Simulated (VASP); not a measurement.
KCd6P4, 11 atoms in the cell. The cell holds a slab with vacuum, 11 atoms: a = 4.353 Å, b = 4.353 Å, c = 29.027 Å, α = 90.00°, β = 90.00°, γ = 120.00°.  The cell isn't the ideal one: the (0 0 1) slab of KCd4P3, cut from the database cell, not relaxed.

| Property | Result |
| --- | --- |
| Program | VASP 6.6.1 |
| Task | work function |
| Functional | PBE |
| Potentials or basis | VASP PAW PBE potentials, release 64 (Cd, P, K_sv) |
| Cutoff | 520 eV |
| k mesh | 7 × 7 × 1 |
| Occupations | gaussian, width 0.05 eV |
| Spin | no spin polarisation |
| Dipole correction | yes |
| Further INCAR settings | ALGO = Normal; EDIFF = 1e-06 |

Potentials or basis: VASP PAW PBE potentials, release 64 (Cd, P, K_sv).

Command:

```sh
$ cat potpaw_PBE.64/Cd/POTCAR potpaw_PBE.64/P/POTCAR potpaw_PBE.64/K_sv/POTCAR > POTCAR
$ mpirun -np 1 vasp_std > vasp.out
```

Hardware: 1 thread of AMD EPYC 9R45 96-Core Processor (Zen 5) (shared host).

**Question.** How long does it take, and how much memory?

**Answer.** Run time: 4.6 min on 1 thread of AMD EPYC 9R45 96-Core Processor (Zen 5), on a shared host, peak memory 0.59 GiB. Counts: scf iterations 24, k points 8.
